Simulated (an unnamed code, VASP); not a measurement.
# Ga8Sb8SO2: VASP beside the unnamed code, part 2 of 2

Aim: how closely do two programs agree when they are given the same cell, functional and k mesh? The cell is taken from a series of runs on this material, whose earlier steps may have relaxed, scaled, displaced or heated it; both programs get it as it stands.

VASP 6.6.1 and the unnamed code.

So far: The starting structure; the unnamed code: single point, LDA.

## (3) VASP: single point, LDA

Level of this step: LDA; plane waves and PAW (Sb, Ga_d, O, S) (VASP).

The same cell, functional (in two slightly different forms), mesh and smearing now go to VASP, with its own data sets and cutoff.

Lines of VASP's logs that name or quote its potential files are left out.

The input, INCAR:

```
SYSTEM = Ga8Sb8SO2
PREC = Accurate
ENCUT = 520
EDIFF = 1E-06
NELM = 100
ISMEAR = 0
SIGMA = 0.05
LREAL = .FALSE.
ALGO = Normal
GGA = PW92
NBANDS = 100
LORBIT = 11
LWAVE = .FALSE.
LCHARG = .FALSE.
NCORE = 4
ISIF = 0
LDIPOL = .TRUE.
IDIPOL = 3
DIPOL = 0.5 0.5 0.482
LVHAR = .TRUE.
```

The input, POSCAR:

```
Ga8Sb8SO2
1.0
    8.6521585746      0.0000000000      0.0000000000
   -4.3260792873      7.4929891232      0.0000000000
    0.0000000000      0.0000000000     22.4152861836
Sb Ga O S
8 8 2 1
Direct
    0.5000000000      0.0000000000      0.3461923200
    0.5000000000      0.5000000000      0.3461923200
    0.0000000000      0.0000000000      0.3461923200
    0.0000000000      0.5000000000      0.3461923200
    0.6806538262      0.8105892547      0.5257495567
    0.6814327339      0.3400882302      0.5237689327
    0.1859441195      0.8217198442      0.5008860078
    0.1901956010      0.3303865800      0.5186507868
    0.1666666700      0.8333333300      0.3855876400
    0.1666666700      0.3333333300      0.3855876400
    0.6666666700      0.8333333300      0.3855876400
    0.6666666700      0.3333333300      0.3855876400
    0.3362824298      0.6676617076      0.5620886183
    0.3331383788      0.1319469768      0.5580572887
    0.8893641889      0.6781939881      0.5698088338
    0.8459045034      0.1570544143      0.5436585918
    0.2552732945      0.7166712427      0.6428972785
    0.2473624721      0.0107015447      0.6402933668
    0.1403410722      0.8068837857      0.6560749541
```

The input, KPOINTS:

```
Automatic mesh
0
Gamma
2 2 1
0 0 0
```

Potentials, in the order of the species: Sb, Ga_d, O and S (LDA family, release 64).

On the command line:

```console
$ mpirun -np 4 vasp_std
```

Numbers of over 12 decimals in the logs are rounded to 6 here.

What it wrote:

```text
[banner, memory and clock lines left out]
running    4 mpi-ranks, on    1 nodes
 distrk:  each k-point on    4 cores,    1 groups
 distr:  one band on    4 cores,    1 groups

 POSCAR found type information on POSCAR SbGaO S
 POSCAR found :  4 types and      19 ions
|                                                                             |
|               ----> ADVICE to this user running VASP <----                  |
|                                                                             |
|     You have a (more or less) 'large supercell' and for larger cells it     |
|     might be more efficient to use real-space projection operators.         |
|     Therefore, try LREAL= Auto in the INCAR file.                           |
|     Mind: For very accurate calculation, you might also keep the            |
|     reciprocal projection scheme (i.e. LREAL=.FALSE.).                      |
|                                                                             |

|                                                                             |
|               ----> ADVICE to this user running VASP <----                  |
|                                                                             |
|     You enforced a specific xc type in the INCAR file but a different       |
|     [... a line on the potential file left out ...]
|     I HOPE YOU KNOW WHAT YOU ARE DOING!                                     |
|                                                                             |

 LDA part: xc-table for (Slater(with rela. corr.)+PW92), standard interpolation
 POSCAR, INCAR and KPOINTS ok, starting setup
 FFT: planning ... GRIDC
 FFT: planning ... GRID_SOFT
 FFT: planning ... GRID
 WAVECAR not read
 entering main loop
       N       E                     dE             d eps       ncg     rms          rms(c)
DAV:   1     0.127202050310E+04    0.12720E+04   -0.64885E+04   952   0.142E+03
DAV:   2     0.111452528234E+03   -0.11606E+04   -0.11192E+04  1072   0.328E+02
DAV:   3    -0.701705182418E+02   -0.18162E+03   -0.17806E+03  1024   0.132E+02
DAV:   4    -0.854259988653E+02   -0.15255E+02   -0.14882E+02  1112   0.392E+01
DAV:   5    -0.858856900175E+02   -0.45969E+00   -0.45603E+00  1120   0.648E+00    0.264E+01
DAV:   6    -0.821989427826E+02    0.36867E+01   -0.12517E+01  1128   0.158E+01    0.151E+01
DAV:   7    -0.822596059367E+02   -0.60663E-01   -0.47610E+00  1048   0.835E+00    0.378E+00
DAV:   8    -0.821932989494E+02    0.66307E-01   -0.52068E-01   976   0.361E+00    0.184E+00
DAV:   9    -0.821885513722E+02    0.47476E-02   -0.12161E-01   968   0.166E+00    0.627E-01
DAV:  10    -0.821879280167E+02    0.62336E-03   -0.26777E-02  1064   0.114E+00    0.357E-01
DAV:  11    -0.821863170786E+02    0.16109E-02   -0.11593E-02   976   0.691E-01    0.199E-01
DAV:  12    -0.821872798557E+02   -0.96278E-03   -0.29916E-03   968   0.282E-01    0.136E-01
DAV:  13    -0.821884055407E+02   -0.11257E-02   -0.12292E-03   888   0.168E-01    0.633E-02
DAV:  14    -0.821894654300E+02   -0.10599E-02   -0.51416E-04  1136   0.813E-02    0.472E-02
[...]
DAV:  22    -0.821922134174E+02   -0.19202E-04   -0.19019E-06   640   0.474E-03    0.122E-03
DAV:  23    -0.821922228170E+02   -0.93996E-05   -0.26512E-07   608   0.477E-03    0.774E-04
DAV:  24    -0.821922315493E+02   -0.87323E-05   -0.82990E-07   568   0.189E-03    0.616E-04
DAV:  25    -0.821922366730E+02   -0.51237E-05   -0.13957E-07   568   0.214E-03    0.396E-04
DAV:  26    -0.821922413228E+02   -0.46499E-05   -0.15102E-07   560   0.198E-03    0.374E-04
DAV:  27    -0.821922436432E+02   -0.23204E-05   -0.58245E-08   520   0.116E-03    0.178E-04
DAV:  28    -0.821922456132E+02   -0.19699E-05   -0.84594E-08   544   0.112E-03    0.162E-04
DAV:  29    -0.821922460707E+02   -0.45753E-06   -0.28715E-08   544   0.797E-04
   1 F= -.82192246E+02 E0= -.82181673E+02  d E =-.211452E-01
```

OUTCAR, selected parts (step 3):

```text
ion  position               nearest neighbor table
   1  0.500  0.000  0.346-   9 2.65  12 2.65  11 2.65
   2  0.500  0.500  0.346-  10 2.65  11 2.65  12 2.65
   3  0.000  0.000  0.346-  11 2.65  10 2.65   9 2.65
   4  0.000  0.500  0.346-  12 2.65   9 2.65  10 2.65
   5  0.681  0.811  0.526-  16 2.63  13 2.72  15 2.76  11 3.15
   6  0.681  0.340  0.524-  16 2.64  14 2.74  15 2.76  12 3.10
   7  0.186  0.822  0.501-   9 2.60  14 2.66  13 2.66  15 2.71
   8  0.190  0.330  0.519-  16 2.64  13 2.72  14 2.72  10 2.99
   9  0.167  0.833  0.386-   7 2.60   1 2.65   4 2.65   3 2.65
  10  0.167  0.333  0.386-   2 2.65   3 2.65   4 2.65   8 2.99
  11  0.667  0.833  0.386-   3 2.65   2 2.65   1 2.65   5 3.15
  12  0.667  0.333  0.386-   4 2.65   1 2.65   2 2.65   6 3.10
  13  0.336  0.668  0.562-  17 2.06   7 2.66   8 2.72   5 2.72
  14  0.333  0.132  0.558-  18 2.07   7 2.66   8 2.72   6 2.74
  15  0.889  0.678  0.570-  19 2.70   7 2.71   6 2.76   5 2.76
  16  0.846  0.157  0.544-   5 2.63   8 2.64   6 2.64
  17  0.255  0.717  0.643-  19 1.57  13 2.06
  18  0.247  0.011  0.640-  19 1.57  14 2.07
  19  0.140  0.807  0.656-  18 1.57  17 1.57  15 2.70

  LATTYP: Found a hexagonal cell.
 ALAT       =     8.6521585746
 C/A-ratio  =     2.5907160612

 Subroutine GETGRP returns: Found  1 space group operations
 (whereof  1 operations were pure point group operations)

The static configuration has the point symmetry C_1 .

 Found      4 irreducible k-points:

   k-points           NKPTS =      4   k-points in BZ     NKDIM =      4   number of bands    NBANDS=    100

   dimension x,y,z NGX =    64 NGY =   64 NGZ =  168
   dimension x,y,z NGXF=   128 NGYF=  128 NGZF=  336

   ENCUT  =  520.0 eV  38.22 Ry    6.18 a.u.  16.09 16.09 41.68*2*pi/ulx,y,z

   NELECT =     162.0000    total number of electrons

 k-points in reciprocal lattice and weights: Automatic mesh
   0.00000000  0.00000000  0.00000000       0.250
   0.50000000  0.00000000  0.00000000       0.250
   0.00000000  0.50000000  0.00000000       0.250
   0.50000000  0.50000000  0.00000000       0.250

 dipolmoment           0.000000      0.000000     -0.082006 electrons x Angstroem

 average (electrostatic) potential at core
       1 -94.8724       2 -94.8900       3 -94.7590       4 -94.7647       5 -95.0963
       6 -95.0731       7 -94.9760       8 -95.0568       9 -73.1385      10 -73.1077
      11 -73.1605      12 -73.1406      13 -73.3823      14 -73.3381      15 -73.2610
      16 -73.4223      17 -79.3256      18 -79.2806      19 -96.5287

 E-fermi :  -2.1198

 k-point     1 :       0.0000    0.0000    0.0000
  band No.  band energies     occupation
    ...
     75      -3.0499      2.00000
     76      -2.6797      2.00000
     77      -2.5956      2.00000
     78      -2.4693      2.00000
     79      -2.1543      1.67058
     80      -2.0615      0.09930
     81      -1.8164      0.00000
     82      -1.7574      0.00000
     83      -1.2588      0.00000
     84      -1.0249      0.00000
    ...

 k-point     2 :       0.5000    0.0000    0.0000
  band No.  band energies     occupation
    ...
     78      -2.5977      2.00000
     79      -2.4717      2.00000
     80      -2.3115      2.00000
     81      -2.1654      1.80319
     82      -2.1106      0.79473
     83      -0.8862      0.00000
     84      -0.5280      0.00000
     85      -0.4187      0.00000
     86      -0.3457      0.00000
     87       0.0840      0.00000
    ...

 k-point     3 :       0.0000    0.5000    0.0000
  band No.  band energies     occupation
    ...
     78      -2.5752      2.00000
     79      -2.5715      2.00000
     80      -2.2882      2.00000
     81      -2.2255      1.99721
     82      -2.1531      1.65361
     83      -0.8192      0.00000
     84      -0.5502      0.00000
     85      -0.4380      0.00000
     86      -0.1911      0.00000
     87       0.0421      0.00000
    ...

  energy-cutoff  :      520.00
  volume of cell :     1453.19
      direct lattice vectors                 reciprocal lattice vectors
     8.652158575  0.000000000  0.000000000     0.115578094  0.066729044  0.000000000
    -4.326079287  7.492989123  0.000000000     0.000000000  0.133458088  0.000000000
     0.000000000  0.000000000 22.415286184     0.000000000  0.000000000  0.044612413

 POSITION                                       TOTAL-FORCE (eV/Angst)
 -----------------------------------------------------------------------------------
      4.32608      0.00000      7.76000         0.096700      0.073397      0.040629
      2.16304      3.74649      7.76000         0.078976      0.105927      0.055054
      0.00000      0.00000      7.76000         0.014922      0.093787     -0.101887
     -2.16304      3.74649      7.76000         0.077295     -0.057965     -0.152448
      2.38245      6.07374     11.78483        -0.023370      0.101334     -0.021791
      4.42462      2.54828     11.74043         0.016495     -0.073490      0.002581
     -1.94601      6.15714     11.22750        -0.068601      0.095262      0.182910
      0.21632      2.47558     11.62571        -0.118485     -0.049979      0.024729
     -2.16304      6.24416      8.64306        -0.088550     -0.059158     -0.035712
      0.00000      2.49766      8.64306        -0.077869     -0.118179      0.628865
      2.16304      6.24416      8.64306         0.053680     -0.103743      0.521097
      4.32608      2.49766      8.64306         0.021270     -0.015449      0.589596
      0.02121      5.00278     12.59938        -0.195240      0.058145      0.069180
      2.31155      0.98868     12.50901        -0.036470     -0.200592      0.134373
      4.76100      5.08170     12.77243         0.097449      0.033737     -0.296465
      6.63947      1.17681     12.18626         0.021594      0.057035     -0.199936
     -0.89171      5.37001     14.41073        -0.558210      0.324141     -0.444955
      2.09392      0.08019     14.35236         0.117409     -0.676726     -0.331605
     -2.27639      6.04597     14.70611         0.571005      0.412517     -0.664214
 -----------------------------------------------------------------------------------
    total drift:                               -0.000510     -0.000201      0.000037

  FREE ENERGIE OF THE ION-ELECTRON SYSTEM (eV)
  ---------------------------------------------------
  free  energy   TOTEN  =       -82.1922460707 eV

  energy  without entropy=      -82.1711008703  energy(sigma->0) =      -82.18167347

 vacuum level on the upper side and lower side of the slab         3.148         3.377

 total charge
# of ion       s       p       d       tot
------------------------------------------
    1        1.178   1.258   0.021   2.457
    2        1.179   1.256   0.021   2.455
    3        1.178   1.260   0.021   2.459
    4        1.177   1.261   0.021   2.459
    5        1.173   1.248   0.022   2.443
    6        1.173   1.247   0.021   2.442
    7        1.157   1.327   0.028   2.512
    8        1.167   1.268   0.023   2.458
    9        0.928   0.764   9.964  11.656
   10        0.948   0.687   9.953  11.587
   11        0.956   0.666   9.951  11.573
   12        0.953   0.673   9.952  11.577
   13        0.925   0.643   9.986  11.554
   14        0.928   0.641   9.984  11.553
   15        0.972   0.615   9.951  11.539
   16        0.978   0.657   9.946  11.581
   17        1.572   3.438   0.000   5.010
   18        1.572   3.439   0.000   5.011
   19        1.360   2.151   0.000   3.510
--------------------------------------------------
tot         21.475  24.498  79.864 125.837

[... 1 further part left out ...]
```

## (4) Side by side

Known differences besides the potentials themselves: the data sets hold 242 valence electrons in the unnamed code (default PAW (the set named soft_2) files) and 162 in VASP; the cutoff is 420 eV in the unnamed code and 520 eV in VASP; VASP's log shows a relativistic correction to its local exchange, the unnamed code's none. Total energies have different zeros and are not compared.

Compared:

```csv
quantity,unnamed code,VASP,difference
"work function, lower of the two faces (eV)",5.27,5.27,0.00
"work function, higher of the two faces (eV)",5.50,5.50,0.00
```

Forces on 7 of the 19 atoms, those with the largest forces and the largest differences (eV/Å; atoms numbered as in POSCAR):

```csv
atom,"unnamed code x, y, z","VASP x, y, z"
Ga10,"-0.078, -0.112, 0.613","-0.078, -0.118, 0.629"
Ga11,"0.058, -0.100, 0.508","0.054, -0.104, 0.521"
Ga12,"0.025, -0.009, 0.575","0.021, -0.015, 0.590"
Ga15,"0.109, 0.040, -0.299","0.097, 0.034, -0.296"
O17,"-0.453, 0.260, -0.463","-0.558, 0.324, -0.445"
O18,"0.110, -0.557, -0.352","0.117, -0.677, -0.332"
S19,"0.473, 0.355, -0.641","0.571, 0.413, -0.664"
```

The forces differ by 29 meV/Å r.m.s., which is 11.4 % of the r.m.s. force of 0.25 eV/Å (both taken over all components).

## (5) Further runs

Further runs change the set-up of one program: the unnamed code's method, potentials or start, or VASP's data sets, cutoff or form of LDA. The table gives the unnamed code less VASP for each quantity, since a change that brings one quantity closer may part another.

```csv
run,r.m.s. force difference (meV/Å),"work function, lower of the two faces (eV)","work function, higher of the two faces (eV)"
as above,29,7.9e-4,-0.0010
"VASP with the data sets Sb_d_GW, Ga_d_GW, O_GW and S_GW, a cutoff of 670 eV and GGA = CA, the Perdew-Zunger form of LDA",31,-0.011,-0.013
"VASP with the data sets Sb, Ga_h, O_h and S_h, a cutoff of 1230 eV and GGA = CA, the Perdew-Zunger form of LDA",10,0.0016,-0.0082
```

## (6) What came out

```yaml
r_m_s_force_difference_single_point_lda: 11 % of the r.m.s. force
```

What this shows: The r.m.s. force difference is 11 % of the r.m.s. force (single point, LDA), beyond the 3 % picked in this series as the mark of a large difference. Single point, LDA, VASP with the data sets Sb_d_GW, Ga_d_GW, O_GW and S_GW, a cutoff of 670 eV and GGA = CA, the Perdew-Zunger form of LDA: the difference in work function, lower of the two faces goes from 7.9e-4 to -0.011 eV; the difference in work function, higher of the two faces goes from -0.0010 to -0.013 eV. Single point, LDA, VASP with the data sets Sb, Ga_h, O_h and S_h, a cutoff of 1230 eV and GGA = CA, the Perdew-Zunger form of LDA: r.m.s. force difference goes from 29 to 10 meV/Å; the difference in work function, lower of the two faces goes from 7.9e-4 to 0.0016 eV; the difference in work function, higher of the two faces goes from -0.0010 to -0.0082 eV. Such differences can come from data sets, numerical settings and the points named under the comparisons, not from the functional's error against experiment.

[Lines on the potential files, build, host, timing and source positions are cut from VASP's logs without a mark.]

[Logs are printed without paths, hosts, clocks, repeated set-up lines and the standing remarks that a program may print on its own settings, such as how far it seeks lower states.]

[Hosts, paths, dates, database ids (printed as entryN), source tags and the programs' standing remarks are cut or masked in the printed files.]
